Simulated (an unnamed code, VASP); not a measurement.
**CrAgSe2 in two plane-wave programs**

Wanted: the spread between two codes on one cell, functional and k mesh.

Program: the unnamed code. Level of theory: plane waves, with VASP 6.6.1 beside it; single point at PBEsol, DFT+U and relaxation of the atoms at LDA, DFT+U. Results are calculated unless marked as measured.

## 1. The structure

Symmetry: R3m, No. 160, trigonal system. The conventional cell has a = 3.682 Å, b = 3.682 Å, c = 21.230 Å, α = 90.00°, β = 90.00°, γ = 120.00°. Nearest to Ag lie 4 Se at 2.46 to 2.85 Å. Nearest to Se lie 3 Cr at 2.46 Å and 3 Ag at 2.85 Å. Nearest to Se lie 1 Ag at 2.46 Å and 3 Cr at 2.59 Å. Cr has 6 Se at 2.46 to 2.59 Å nearest. Farther neighbours and most contacts between anions are not listed.

Coordinates:

```xyz
4
Lattice="1.8410 1.0629 7.0767 -1.8410 1.0629 7.0767 0.0000 -2.1258 7.0767" Properties=species:S:1:pos:R:3 pbc="T T T"
Ag    0.0000    0.0000   18.0880
Se    0.0000    0.0000    5.8383
Se    0.0000    0.0000   15.6253
Cr    0.0000    0.0000    0.0000
```

## 2. VASP: single point, PBEsol, DFT+U

With cell and atoms fixed, the geometry can't cause a difference; cores, projectors, grids and the points listed under the comparison can.

Lines of VASP's logs that name or quote its potential files are left out.

Input file INCAR:

```
SYSTEM = CrAgSe2
PREC = Accurate
ENCUT = 400
EDIFF = 1E-05
NELM = 100
ISMEAR = 0
SIGMA = 0.05
LREAL = .FALSE.
ALGO = Normal
GGA = PS
NBANDS = 27
ISPIN = 2
MAGMOM = 0 0 0 3
LDAU = .TRUE.
LDAUTYPE = 2
LDAUL = 2 -1 2
LDAUU = 5 0 3.7
LDAUJ = 0 0 0
LDAUPRINT = 1
LASPH = .TRUE.
LMAXMIX = 4
LORBIT = 11
LWAVE = .FALSE.
LCHARG = .FALSE.
KPAR = 8
```

Input file POSCAR:

```
CrAgSe2
1.0
    1.8410000000      1.0629018456      7.0766666667
   -1.8410000000      1.0629018456      7.0766666667
    0.0000000000     -2.1258036912      7.0766666667
Ag Se Cr
1 2 1
Direct
    0.8520000000      0.8520000000      0.8520000000
    0.2750000000      0.2750000000      0.2750000000
    0.7360000000      0.7360000000      0.7360000000
    0.0000000000      0.0000000000      0.0000000000
```

Input file KPOINTS:

```
Automatic mesh
0
Gamma
10 10 10
0 0 0
```

Potentials, in the order of the species: Ag, Se and Cr_pv (PBE family, release 64).

Started as:

```bash
$ mpirun -np 8 vasp_std
```

Numbers of over 12 decimals in the logs are rounded to 6 here.

Output:

```text
[banner, memory and clock lines left out]
running    8 mpi-ranks, on    1 nodes
 distrk:  each k-point on    1 cores,    8 groups
 distr:  one band on    1 cores,    1 groups

 POSCAR found type information on POSCAR AgSeCr
 POSCAR found :  3 types and       4 ions
|                                                                             |
|           W    W    AA    RRRRR   N    N  II  N    N   GGGG   !!!           |
|           W    W   A  A   R    R  NN   N  II  NN   N  G    G  !!!           |
|           W    W  A    A  R    R  N N  N  II  N N  N  G       !!!           |
|           W WW W  AAAAAA  RRRRR   N  N N  II  N  N N  G  GGG   !            |
|           WW  WW  A    A  R   R   N   NN  II  N   NN  G    G                |
|           W    W  A    A  R    R  N    N  II  N    N   GGGG   !!!           |
|                                                                             |
|     For optimal performance we recommend to set                             |
|       NCORE = 2 up to number-of-cores-per-socket                            |
|     NCORE specifies how many cores store one orbital (NPAR=cpu/NCORE).      |
|     This setting can greatly improve the performance of VASP for DFT.       |
|     The default, NCORE=1 might be grossly inefficient on modern             |
|     multi-core architectures or massively parallel machines. Do your        |
|     Unfortunately you need to use the default for GW and RPA                |
|     calculations (for HF NCORE is supported but not extensively tested      |
|     yet).                                                                   |
|                                                                             |

|                                                                             |
|               ----> ADVICE to this user running VASP <----                  |
|                                                                             |
|     You enforced a specific xc type in the INCAR file but a different       |
|     [... a line on the potential file left out ...]
|     I HOPE YOU KNOW WHAT YOU ARE DOING!                                     |
|                                                                             |

 LDA part: xc-table for (Slater+PW92), standard interpolation
 POSCAR, INCAR and KPOINTS ok, starting setup
 FFT: planning ... GRIDC
 FFT: planning ... GRID_SOFT
 FFT: planning ... GRID
 WAVECAR not read
 entering main loop
       N       E                     dE             d eps       ncg     rms          rms(c)
DAV:   1     0.221509742095E+03    0.22151E+03   -0.15287E+04 13928   0.100E+03
DAV:   2    -0.697319919057E+01   -0.22848E+03   -0.21848E+03 13243   0.274E+02
DAV:   3    -0.188044617042E+02   -0.11831E+02   -0.11653E+02 15249   0.655E+01
DAV:   4    -0.189735470394E+02   -0.16909E+00   -0.16883E+00 14856   0.780E+00
DAV:   5    -0.189779449822E+02   -0.43979E-02   -0.43955E-02 16779   0.121E+00    0.137E+01
DAV:   6    -0.194860638835E+02   -0.50812E+00   -0.20146E+01 13955   0.371E+01    0.142E+01
DAV:   7    -0.185094724632E+02    0.97659E+00   -0.56327E+00 14695   0.326E+01    0.550E+00
DAV:   8    -0.185548050427E+02   -0.45333E-01   -0.41460E-01 14049   0.364E+00    0.283E+00
DAV:   9    -0.185654511178E+02   -0.10646E-01   -0.77505E-02 15597   0.229E+00    0.624E-01
DAV:  10    -0.185678866304E+02   -0.24355E-02   -0.14155E-02 15845   0.782E-01    0.217E-01
DAV:  11    -0.185681883775E+02   -0.30175E-03   -0.10350E-03 15318   0.182E-01    0.123E-01
DAV:  12    -0.185682668488E+02   -0.78471E-04   -0.20152E-04 15754   0.110E-01    0.639E-02
DAV:  13    -0.185682914622E+02   -0.24613E-04   -0.71819E-05 14009   0.737E-02    0.311E-02
DAV:  14    -0.185683039542E+02   -0.12492E-04   -0.17813E-05 10756   0.265E-02    0.133E-02
DAV:  15    -0.185683049804E+02   -0.10262E-05   -0.29385E-06  7236   0.146E-02
   1 F= -.18568305E+02 E0= -.18568260E+02  d E =-.899241E-04  mag=     3.0000
```

Parts of OUTCAR (step 2):

```text
ion  position               nearest neighbor table
   1  0.852  0.852  0.852-   3 2.46   2 2.85   2 2.85   2 2.85   4 3.14
   2  0.275  0.275  0.275-   4 2.46   4 2.46   4 2.46   1 2.85   1 2.85   1 2.85
   3  0.736  0.736  0.736-   1 2.46   4 2.59   4 2.59   4 2.59
   4  0.000  0.000  0.000-   2 2.46   2 2.46   2 2.46   3 2.59   3 2.59   3 2.59   1 3.14

  LATTYP: Found a trigonal (rhomboedric) cell.
 ALAT       =     7.3890630289
 COS(alpha) =     0.8758465391

 Subroutine GETGRP returns: Found  6 space group operations
 (whereof  6 operations were pure point group operations)

The static configuration has the point symmetry C_3v.

 Found    116 irreducible k-points:

   k-points           NKPTS =    116   k-points in BZ     NKDIM =    116   number of bands    NBANDS=     27

   dimension x,y,z NGX =    48 NGY =   48 NGZ =   48
   dimension x,y,z NGXF=    96 NGYF=   96 NGZF=   96

   ENCUT  =  400.0 eV  29.40 Ry    5.42 a.u.  12.05 12.05 12.05*2*pi/ulx,y,z

   NELECT =      35.0000    total number of electrons

 k-points in reciprocal lattice and weights: Automatic mesh
   0.00000000  0.00000000  0.00000000       0.001
   0.10000000  0.00000000  0.00000000       0.006
   0.20000000  0.00000000  0.00000000       0.006
   0.30000000  0.00000000 -0.00000000       0.006
   0.40000000  0.00000000 -0.00000000       0.006
   0.50000000  0.00000000 -0.00000000       0.003
   0.10000000  0.10000000  0.00000000       0.006
   0.20000000  0.10000000  0.00000000       0.012
   0.30000000  0.10000000 -0.00000000       0.012
[...]
-0.0000 -0.2077  0.0000  0.0000  0.7715

spin component  2

  0.0827  0.0000  0.0000  0.0707 -0.0000
  0.0000  0.1315  0.0000  0.0000  0.0707
  0.0000  0.0000  0.0319  0.0000  0.0000
  0.0707  0.0000  0.0000  0.1315 -0.0000
 -0.0000  0.0707  0.0000 -0.0000  0.0827

 occupancies and eigenvectors

  o =  0.0319  v =  0.0000  0.0000  0.0000  0.0000  0.0000  0.0000 -0.0000 -1.0000  0.0000  0.0000      0.0000  0.0000  0.0000  0.0000  0.0000  0.0000  0.0000  0.0000  0.0000  0.0000
  o =  0.0324  v =  0.0000  0.0000  0.0000  0.0000  0.0000 -0.8143  0.0000  0.0000  0.5805 -0.0000      0.0000  0.0000  0.0000  0.0000  0.0000  0.0000  0.0000  0.0000  0.0000  0.0000
  o =  0.0324  v =  0.0000  0.0000  0.0000  0.0000  0.0000  0.0000 -0.5805  0.0000 -0.0000  0.8143      0.0000  0.0000  0.0000  0.0000  0.0000  0.0000  0.0000  0.0000  0.0000  0.0000
  o =  0.1819  v =  0.0000  0.0000  0.0000  0.0000  0.0000 -0.5805  0.0000 -0.0000 -0.8143  0.0000      0.0000  0.0000  0.0000  0.0000  0.0000  0.0000  0.0000  0.0000  0.0000  0.0000
  o =  0.1819  v =  0.0000  0.0000  0.0000  0.0000  0.0000  0.0000 -0.8143 -0.0000 -0.0000 -0.5805      0.0000  0.0000  0.0000  0.0000  0.0000  0.0000  0.0000  0.0000  0.0000  0.0000
  o =  0.4563  v = -0.5502  0.0000 -0.0000 -0.8350 -0.0000  0.0000  0.0000  0.0000  0.0000  0.0000      0.0000  0.0000  0.0000  0.0000  0.0000  0.0000  0.0000  0.0000  0.0000  0.0000
  o =  0.4563  v =  0.0000  0.8350 -0.0000  0.0000  0.5502  0.0000  0.0000  0.0000  0.0000  0.0000      0.0000  0.0000  0.0000  0.0000  0.0000  0.0000  0.0000  0.0000  0.0000  0.0000
  o =  0.9074  v =  0.0000 -0.0000 -1.0000  0.0000  0.0000  0.0000  0.0000  0.0000  0.0000  0.0000      0.0000  0.0000  0.0000  0.0000  0.0000  0.0000  0.0000  0.0000  0.0000  0.0000
  o =  0.9083  v = -0.8350  0.0000  0.0000  0.5502  0.0000  0.0000  0.0000  0.0000  0.0000  0.0000      0.0000  0.0000  0.0000  0.0000  0.0000  0.0000  0.0000  0.0000  0.0000  0.0000
  o =  0.9083  v =  0.0000 -0.5502  0.0000  0.0000  0.8350  0.0000  0.0000  0.0000  0.0000  0.0000      0.0000  0.0000  0.0000  0.0000  0.0000  0.0000  0.0000  0.0000  0.0000  0.0000

 average (electrostatic) potential at core
       1 -72.7618       2 -53.2235       3 -52.7844       4 -71.3125

 E-fermi :   5.0888

 spin component 1
 k-point     1 :       0.0000    0.0000    0.0000
  band No.  band energies     occupation
    ...
     15       2.4015      1.00000
     16       2.4015      1.00000
     17       3.9755      1.00000
     18       5.0635      0.76233
     19       5.0635      0.76233
     20       6.4484      0.00000
     21       7.0456      0.00000
     22       7.0456      0.00000
     23       9.8478      0.00000
     24      10.4403      0.00000
    ...

 k-point     2 :       0.1000    0.0000    0.0000
  band No.  band energies     occupation
    ...
     15       2.3186      1.00000
     16       2.3342      1.00000
     17       4.1864      1.00000
     18       4.3626      1.00000
     19       4.9671      0.99971
     20       6.3555      0.00000
     21       6.9577      0.00000
     22       7.1370      0.00000
     23      10.4371      0.00000
     24      10.4423      0.00000
    ...

 k-point     3 :       0.2000    0.0000    0.0000
  band No.  band energies     occupation
    ...
     15       2.1202      1.00000
     16       2.2756      1.00000
     17       3.4668      1.00000
     18       4.4365      1.00000
     19       4.6555      1.00000
     20       5.5650      0.00000
     21       6.8121      0.00000
     22       7.8894      0.00000
     23      10.4389      0.00000
     24      10.5931      0.00000
    ...

 k-point     4 :       0.3000    0.0000   -0.0000
  band No.  band energies     occupation
    ...
     15       1.9413      1.00000
     16       2.2346      1.00000
     17       2.9711      1.00000
     18       3.9579      1.00000
     19       4.1695      1.00000
     20       5.5411      0.00000
     21       6.7206      0.00000
     22       8.5670      0.00000
     23      10.0635      0.00000
     24      10.4391      0.00000
    ...

 k-point     5 :       0.4000    0.0000   -0.0000
  band No.  band energies     occupation
    ...
     15       2.1383      1.00000
     16       2.2812      1.00000
     17       2.6270      1.00000
     18       3.3476      1.00000
     19       3.6496      1.00000
     20       5.7504      0.00000
     21       6.6745      0.00000
     22       8.9218      0.00000
     23       9.5797      0.00000
     24      10.0731      0.00000
    ...

 k-point     6 :       0.5000    0.0000   -0.0000
  band No.  band energies     occupation
    ...
     15       2.3611      1.00000
     16       2.4902      1.00000
     17       2.5934      1.00000
     18       2.8470      1.00000
     19       3.3636      1.00000
     20       5.8495      0.00000
     21       6.6594      0.00000
     22       8.7811      0.00000
     23       9.5866      0.00000
     24       9.9085      0.00000
    ...

  Total        0.8331338      0.8331338      0.1180510      0.0000000     -0.0000000     -0.0000000
  in kB       16.0656536     16.0656536      2.2764244      0.0000000     -0.0000000     -0.0000000
  external PRESSURE =      11.4692439 kB  Pullay stress =       0.0000000 kB

  energy-cutoff  :      400.00
  volume of cell :       83.09
      direct lattice vectors                 reciprocal lattice vectors
     1.841000000  1.062901846  7.076666667     0.271591526  0.156803441  0.047103156
    -1.841000000  1.062901846  7.076666667    -0.271591526  0.156803441  0.047103156
     0.000000000 -2.125803691  7.076666667     0.000000000 -0.313606882  0.047103156

 POSITION                                       TOTAL-FORCE (eV/Angst)
 -----------------------------------------------------------------------------------
      0.00000      0.00000     18.08796         0.000000      0.000000      0.459487
      0.00000      0.00000      5.83825         0.000000      0.000000     -1.539361
      0.00000      0.00000     15.62528         0.000000     -0.000000     -0.789862
      0.00000      0.00000      0.00000         0.000000     -0.000000      1.869736
 -----------------------------------------------------------------------------------
    total drift:                                0.000000      0.000000     -0.000149

  FREE ENERGIE OF THE ION-ELECTRON SYSTEM (eV)
  ---------------------------------------------------
  free  energy   TOTEN  =       -18.5683049804 eV

  energy  without entropy=      -18.5682150563  energy(sigma->0) =      -18.56826002

 total charge
# of ion       s       p       d       tot
------------------------------------------
    1        0.307   0.203   9.479   9.988
    2        1.447   2.431   0.042   3.920
    3        1.447   2.378   0.035   3.860
    4        0.279   6.274   4.071  10.625
--------------------------------------------------
tot          3.480  11.285  13.628  28.393

 magnetization (x)
# of ion       s       p       d       tot
------------------------------------------
    1       -0.004  -0.004  -0.009  -0.016
    2       -0.007  -0.121   0.012  -0.116
    3       -0.007  -0.176   0.006  -0.178
    4        0.038   0.041   3.166   3.245
--------------------------------------------------
tot          0.020  -0.259   3.175   2.936

[... 6 further parts left out ...]
```

The cell holds one magnetic atom, so no antiferromagnetic order fits into it. The gap is read on the k-mesh alone, so it is an upper bound where the band edges lie off the mesh. The gap is under twice the smearing width, so the edge states are partly filled and the run can't tell a small gap from a semimetal. The PAW data sets were made with PBE, which is usual practice but a small mismatch for other functionals.

(Continued in part 2 of 3.)

[Lines on the potential files, build, host, timing and source positions are cut from VASP's logs without a mark.]

[Logs are printed without paths, hosts, clocks, repeated set-up lines and the standing remarks that a program may print on its own settings, such as how far it seeks lower states.]

[Hosts, paths, dates, database ids (printed as entryN), source tags and the programs' standing remarks are cut or masked in the printed files.]
